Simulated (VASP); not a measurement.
## A VASP study of Mo (r2SCAN + rVV10): structure first, properties next

Aim: relax Mo with r2SCAN + rVV10, compute its properties on that cell and hold them against experiment. The steps: relaxing cell and atoms (r2SCAN + rVV10), single point with fields (r2SCAN + rVV10), bands along the symmetry lines (r2SCAN + rVV10), total and projected DOS (r2SCAN + rVV10) and band structure (r2SCAN + rVV10 + SOC). Left out of this account: 1 further run (core levels: core levels are not valid at this level). The start is a cell from a database of measured crystal structures.

Method: r2SCAN with rVV10; plane waves and PAW (Mo_sv), in the first sound run; inputs show where later runs differ, in VASP 6.6.1.

**Measured values to reproduce.**

For Mo, body-centred cubic (bulk Mo, literature value), “Anisotropic Resistivity Size Effect in Epitaxial Mo(001) and Mo(011) Layers” (2023, pmc:10052566) quotes earlier work: lattice constant a (cubic lattice constant, literature experiment) 3.147 Å [literature experimental value used as input for the DFT calculation; temperature not …].

### 1. The structure

Before any relaxation, the start is as follows. The structure is cubic, space group Im-3m (No. 229). Conventional cell: a = 3.147 Å, b = 3.147 Å, c = 3.147 Å, α = 90.00°, β = 90.00°, γ = 90.00°. Nearest to Mo lie 8 Mo at 2.73 Å.

As a file:

```cif
data_structure
_symmetry_space_group_name_H-M 'Im-3m'
_symmetry_Int_Tables_number 229
_cell_length_a 3.1468
_cell_length_b 3.1468
_cell_length_c 3.1468
_cell_angle_alpha 90.000
_cell_angle_beta 90.000
_cell_angle_gamma 90.000
_cell_volume 31.16
loop_
_atom_site_label
_atom_site_type_symbol
_atom_site_symmetry_multiplicity
_atom_site_Wyckoff_symbol
_atom_site_fract_x
_atom_site_fract_y
_atom_site_fract_z
_atom_site_occupancy
Mo1 Mo 2 a 0.00000 0.00000 0.00000 1
```

### 2. Relaxing cell and atoms (r2SCAN + rVV10)

The start need not lie at this functional's minimum. ISIF = 3 frees volume, shape and positions, and EDIFFG sets the threshold on forces and stress at which the search stops. r2SCAN adds the kinetic-energy density, costs more than a GGA and is run with LASPH. LUSE_VDW switches on a nonlocal correlation term for dispersion.

INCAR reads:

```
SYSTEM = Mo
PREC = Accurate
ENCUT = 400
EDIFF = 1E-06
NELM = 100
ISMEAR = 1
SIGMA = 0.2
LREAL = .FALSE.
ALGO = Normal
METAGGA = R2SCAN
LUSE_VDW = .TRUE.
IVDW_NL = 2
BPARAM = 11.95
CPARAM = 0.0093
LASPH = .TRUE.
NBANDS = 13
LORBIT = 11
LWAVE = .FALSE.
LCHARG = .FALSE.
KPAR = 2
IBRION = 2
NSW = 60
ISIF = 3
EDIFFG = -0.01
```

POSCAR reads:

```
Mo
1.0
   -1.5734150000      1.5734150000      1.5734150000
    1.5734150000     -1.5734150000      1.5734150000
    1.5734150000      1.5734150000     -1.5734150000
Mo
1
Direct
    0.0000000000      0.0000000000      0.0000000000
```

KPOINTS reads:

```
Automatic mesh
0
Gamma
10 10 10
0 0 0
```

PAW data sets: Mo_sv (PBE family, release 64).

Run with:

```console
$ mpirun -np 2 vasp_std
```

Log:

```text
[banner, memory and clock lines left out]
running    2 mpi-ranks, on    1 nodes
 distrk:  each k-point on    1 cores,    2 groups
 distr:  one band on    1 cores,    1 groups

 POSCAR found type information on POSCAR Mo
 POSCAR found :  1 types and       1 ions
|                                                                             |
|               ----> ADVICE to this user running VASP <----                  |
|                                                                             |
|     You have switched on vdW-DFT.                                           |
|     This routine was written and supplied by Jiri Klimes. We recommend      |
|     that you carefully read and cite the following publications:            |
|       J. Klimes, D.R. Bowler, A. Michelides                                 |
|          J. Phys.: Cond Matt. 22 022201 (2010)                              |
|       J. Klimes, D.R. Bowler, A. Michelides                                 |
|          Phys. Rev. B. 83, 195131 (2011)                                    |
|     and references therein.                                                 |
|                                                                             |

|                                                                             |
|               ----> ADVICE to this user running VASP <----                  |
|                                                                             |
|     You enforced a specific xc type in the INCAR file but a different       |
|     [... a line on the potential file left out ...]
|     I HOPE YOU KNOW WHAT YOU ARE DOING!                                     |
|                                                                             |

 LDA part: xc-table for (None), standard interpolation
 POSCAR, INCAR and KPOINTS ok, starting setup
 FFT: planning ... GRIDC
 FFT: planning ... GRID_SOFT
 FFT: planning ... GRID
 WAVECAR not read
 entering main loop
       N       E                     dE             d eps       ncg     rms          rms(c)
Total rVV10 correction in eV:      0.2496918    14.0030733
Total rVV10 correction in eV:      0.2496918    14.0030733
DAV:   1     0.579989467108E+02    0.57999E+02   -0.70967E+03  1238   0.938E+02
DAV:   2    -0.311954723487E+02   -0.89194E+02   -0.86050E+02  1437   0.282E+02
DAV:   3    -0.321957896267E+02   -0.10003E+01   -0.99767E+00  1347   0.298E+01
DAV:   4    -0.321980380830E+02   -0.22485E-02   -0.22484E-02  1367   0.173E+00
DAV:   5    -0.321980508316E+02   -0.12749E-04   -0.12749E-04  1382   0.116E-01    0.185E+01
Total rVV10 correction in eV:      0.2308177    14.0030734
Total rVV10 correction in eV:      0.2308177    14.0030734
DAV:   6    -0.258214452786E+02    0.63766E+01   -0.27013E+00  1252   0.206E+01    0.228E+00
Total rVV10 correction in eV:      0.2253922    14.0030734
Total rVV10 correction in eV:      0.2253922    14.0030734
DAV:   7    -0.258241444913E+02   -0.26992E-02   -0.62020E-02  1377   0.284E+00    0.116E+00
Total rVV10 correction in eV:      0.2216263    14.0030734
Total rVV10 correction in eV:      0.2216263    14.0030734
DAV:   8    -0.258338963617E+02   -0.97519E-02   -0.25773E-02  1252   0.176E+00    0.621E-01
Total rVV10 correction in eV:      0.2223590    14.0030734
Total rVV10 correction in eV:      0.2223590    14.0030734
DAV:   9    -0.258339228784E+02   -0.26517E-04   -0.30750E-03  1237   0.676E-01    0.595E-02
Total rVV10 correction in eV:      0.2222417    14.0030734
Total rVV10 correction in eV:      0.2222417    14.0030734
DAV:  10    -0.258340660789E+02   -0.14320E-03   -0.25238E-04  1342   0.186E-01    0.600E-02
Total rVV10 correction in eV:      0.2224447    14.0030734
Total rVV10 correction in eV:      0.2224447    14.0030734
DAV:  11    -0.258340331439E+02    0.32935E-04   -0.35120E-05  1242   0.703E-02    0.802E-03
Total rVV10 correction in eV:      0.2224423    14.0030734
Total rVV10 correction in eV:      0.2224423    14.0030734
DAV:  12    -0.258340336799E+02   -0.53596E-06   -0.20952E-07   781   0.512E-03
Total rVV10 correction in eV:      0.2224384    14.0030734
Total rVV10 correction in eV:      0.2224384    14.0030734
Total rVV10 correction in eV:      0.2224387    14.0030734
Total rVV10 correction in eV:      0.2224387    14.0030734
   1 F= -.25834034E+02 E0= -.25833216E+02  d E =-.258340E+02
 curvature:   0.00 expect dE= 0.000E+00 dE for cont linesearch  0.000E+00
 trial: gam= 0.00000 g(F)=  0.816E-61 g(S)=  0.345E-03 ort = 0.000E+00 (trialstep = 0.100E+01)
 search vector abs. value=  0.345E-03
 bond charge predicted
       N       E                     dE             d eps       ncg     rms          rms(c)
Total rVV10 correction in eV:      0.2225316    14.0030734
Total rVV10 correction in eV:      0.2225316    14.0030734
DAV:   1    -0.258420075045E+02   -0.79744E-02   -0.18070E-01  1237   0.573E+00    0.100E+00
Total rVV10 correction in eV:      0.2214110    14.0030732
Total rVV10 correction in eV:      0.2214110    14.0030732
DAV:   2    -0.258341778347E+02    0.78297E-02   -0.11163E-02  1222   0.137E+00    0.178E-01
Total rVV10 correction in eV:      0.2211506    14.0030732
Total rVV10 correction in eV:      0.2211506    14.0030732
DAV:   3    -0.258336269901E+02    0.55084E-03   -0.17638E-03  1272   0.522E-01    0.143E-01
Total rVV10 correction in eV:      0.2213547    14.0030732
Total rVV10 correction in eV:      0.2213547    14.0030732
DAV:   4    -0.258337094983E+02   -0.82508E-04   -0.34264E-05  1296   0.650E-02    0.912E-03
Total rVV10 correction in eV:      0.2213716    14.0030732
Total rVV10 correction in eV:      0.2213716    14.0030732
DAV:   5    -0.258337108712E+02   -0.13729E-05   -0.93466E-07   866   0.120E-02    0.230E-03
Total rVV10 correction in eV:      0.2213733    14.0030732
Total rVV10 correction in eV:      0.2213733    14.0030732
DAV:   6    -0.258337106894E+02    0.18187E-06   -0.19626E-07   611   0.529E-03
Total rVV10 correction in eV:      0.2213719    14.0030732
Total rVV10 correction in eV:      0.2213719    14.0030732
Total rVV10 correction in eV:      0.2213732    14.0030732
Total rVV10 correction in eV:      0.2213732    14.0030732
   2 F= -.25833711E+02 E0= -.25832944E+02  d E =0.322990E-03
 trial-energy change:    0.000323  1 .order    0.000322   -0.000345    0.000990
 step:   0.2588(harm=  0.2588)  dis= 0.00000  next Energy=   -25.834078 (dE=-0.447E-04)
 bond charge predicted
       N       E                     dE             d eps       ncg     rms          rms(c)
Total rVV10 correction in eV:      0.2213047    14.0030732
Total rVV10 correction in eV:      0.2213047    14.0030732
DAV:   1    -0.258386485444E+02   -0.49377E-02   -0.99883E-02  1237   0.426E+00    0.724E-01
Total rVV10 correction in eV:      0.2221360    14.0030734
Total rVV10 correction in eV:      0.2221360    14.0030734
DAV:   2    -0.258343490345E+02    0.42995E-02   -0.62831E-03  1222   0.102E+00    0.134E-01
Total rVV10 correction in eV:      0.2223303    14.0030734
Total rVV10 correction in eV:      0.2223303    14.0030734
DAV:   3    -0.258340442529E+02    0.30478E-03   -0.98395E-04  1272   0.390E-01    0.100E-01
Total rVV10 correction in eV:      0.2221692    14.0030734
Total rVV10 correction in eV:      0.2221692    14.0030734
DAV:   4    -0.258340781209E+02   -0.33868E-04   -0.18939E-05  1275   0.475E-02    0.374E-03
Total rVV10 correction in eV:      0.2221643    14.0030734
Total rVV10 correction in eV:      0.2221643    14.0030734
DAV:   5    -0.258340782427E+02   -0.12175E-06   -0.56707E-07   776   0.959E-03
Total rVV10 correction in eV:      0.2221630    14.0030734
Total rVV10 correction in eV:      0.2221630    14.0030734
Total rVV10 correction in eV:      0.2221628    14.0030734
Total rVV10 correction in eV:      0.2221628    14.0030734
   3 F= -.25834078E+02 E0= -.25833272E+02  d E =-.445628E-04
 curvature:  -0.13 expect dE=-0.830E-08 dE for cont linesearch -0.830E-08
 trial: gam= 0.00000 g(F)=  0.244E-61 g(S)=  0.641E-07 ort =-0.471E-05 (trialstep = 0.852E+00)
 search vector abs. value=  0.642E-07
 reached required accuracy - stopping structural energy minimisation
```

Elapsed: 27 s, on 2 MPI ranks of AMD EPYC 9R45, shared host; peak memory 0.27 GiB; 53 s of CPU time.

The logs omit lines about the potential files and the build; timing stands in the text.

OUTCAR, selected parts (step 2):

```text
ion  position               nearest neighbor table
   1  0.000  0.000  0.000-

  LATTYP: Found a body centered cubic cell.
 ALAT       =     3.1468300000

 Subroutine GETGRP returns: Found 48 space group operations
 (whereof 48 operations were pure point group operations)

The static configuration has the point symmetry O_h .

 Found     47 irreducible k-points:

   k-points           NKPTS =     47   k-points in BZ     NKDIM =     47   number of bands    NBANDS=     13

   dimension x,y,z NGX =    18 NGY =   18 NGZ =   18
   dimension x,y,z NGXF=    36 NGYF=   36 NGZF=   36

   ENCUT  =  400.0 eV  29.40 Ry    5.42 a.u.   4.44  4.44  4.44*2*pi/ulx,y,z

   NELECT =      14.0000    total number of electrons

 k-points in reciprocal lattice and weights: Automatic mesh
   0.00000000  0.00000000  0.00000000       0.001
   0.10000000  0.00000000  0.00000000       0.012
   0.20000000  0.00000000  0.00000000       0.012
   0.30000000  0.00000000  0.00000000       0.012
   0.40000000  0.00000000  0.00000000       0.012
   0.50000000  0.00000000  0.00000000       0.006
   0.10000000  0.10000000  0.00000000       0.024
   0.20000000  0.10000000  0.00000000       0.048
   0.30000000  0.10000000  0.00000000       0.048
[...]
0.50000000  0.50000000  0.40000000       0.012
   0.50000000  0.50000000  0.50000000       0.001

 average (electrostatic) potential at core
       1 -74.2488

 E-fermi :  12.7553

 k-point     1 :       0.0000    0.0000    0.0000
  band No.  band energies     occupation
    ...
      4     -23.0279      2.00000
      5       4.9276      2.00000
      6      11.2041      2.00000
      7      11.2041      2.00000
      8      11.2041      2.00000
      9      14.5528     -0.00000
     10      14.5528     -0.00000
     11      28.1144      0.00000
     12      28.1144      0.00000
     13      28.1144      0.00000

 k-point     2 :       0.1000    0.0000    0.0000
  band No.  band energies     occupation
    ...
      4     -23.0284      2.00000
      5       5.3857      2.00000
      6      10.9457      2.00000
      7      11.1463      2.00000
      8      11.6393      2.00000
      9      14.2051     -0.00000
     10      14.5598     -0.00000
     11      28.4298      0.00000
     12      28.8932      0.00000
     13      28.9524      0.00000

 k-point     3 :       0.2000    0.0000    0.0000
  band No.  band energies     occupation
    ...
      3     -23.1986      2.00000
      4     -23.0313      2.00000
      5       6.5020      2.00000
      6      10.3321      2.00000
      7      10.9318      2.00000
      8      12.8823      0.12991
      9      13.8786     -0.00000
     10      14.6291     -0.00000
     11      28.5986      0.00000
     12      29.9621      0.00000
    ...

  Total        0.0006656      0.0006656      0.0006656     -0.0000000      0.0000000      0.0000000
  in kB        0.0685685      0.0685685      0.0685685     -0.0000000      0.0000000      0.0000000
  external PRESSURE =       0.0685685 kB  Pullay stress =       0.0000000 kB

  energy-cutoff  :      400.00
  volume of cell :       15.55
      direct lattice vectors                 reciprocal lattice vectors
    -1.572455358  1.572455358  1.572455358     0.000000000  0.317974051  0.317974051
     1.572455358 -1.572455358  1.572455358     0.317974051  0.000000000  0.317974051
     1.572455358  1.572455358 -1.572455358     0.317974051  0.317974051  0.000000000

 POSITION                                       TOTAL-FORCE (eV/Angst)
 -----------------------------------------------------------------------------------
      0.00000     -0.00000      0.00000        -0.000000      0.000000      0.000000
 -----------------------------------------------------------------------------------
    total drift:                                0.000000     -0.000000      0.000000

  FREE ENERGIE OF THE ION-ELECTRON SYSTEM (eV)
  ---------------------------------------------------
  free  energy   TOTEN  =       -25.8340782427 eV

  energy  without entropy=      -25.8316606207  energy(sigma->0) =      -25.83327237

 reached required accuracy - stopping structural energy minimisation

 total charge
# of ion       s       p       d       tot
------------------------------------------
    1        2.377   6.213   3.893  12.483

[... 3 further parts left out ...]
```

The k-mesh is coarse for a metal. The PAW data sets were made with PBE, which is usual practice but a small mismatch for other functionals. The run keeps the 48 symmetry operations of its start, so it cannot find a distortion of lower symmetry.

Little changed from the start: no atom moved by 0.005 Å and no cell edge by 0.1 %.

Numbers from this step:

| Property | Result |
| --- | --- |
| electrons | 14 |
| bands | 13 |
| irreducible k-points | 47 |
| symmetry operations | 48 |
| free energy (TOTEN) | -25.83 eV |
| energy at zero smearing | -25.83 eV |
| Fermi energy | 12.76 eV |
| pressure | 0.006857 GPa |
| metallic | yes |
| SCF cycles over all ionic steps | 23 |

It ends with forces that vanish by symmetry and a pressure of 0.01 GPa. The volume lies -0.2 % from that of the database's start, which holds the thermal and zero-point expansion of its experiment.

[end of part 1 of 3]

[Lines on the potential files, build, host, timing and source positions are cut from VASP's logs without a mark.]

[Logs are printed without paths, hosts, clocks, repeated set-up lines and the standing remarks that a program may print on its own settings, such as how far it seeks lower states.]

[Hosts, paths, dates, database ids (printed as entryN), source tags and the programs' standing remarks are cut or masked in the printed files.]

[A measured line is paired with the nearest computed mode of its activity, which favours agreement.]

[In band tables of VASP the shares of atoms and orbitals are scaled to a sum of 1 inside the atoms' spheres.]
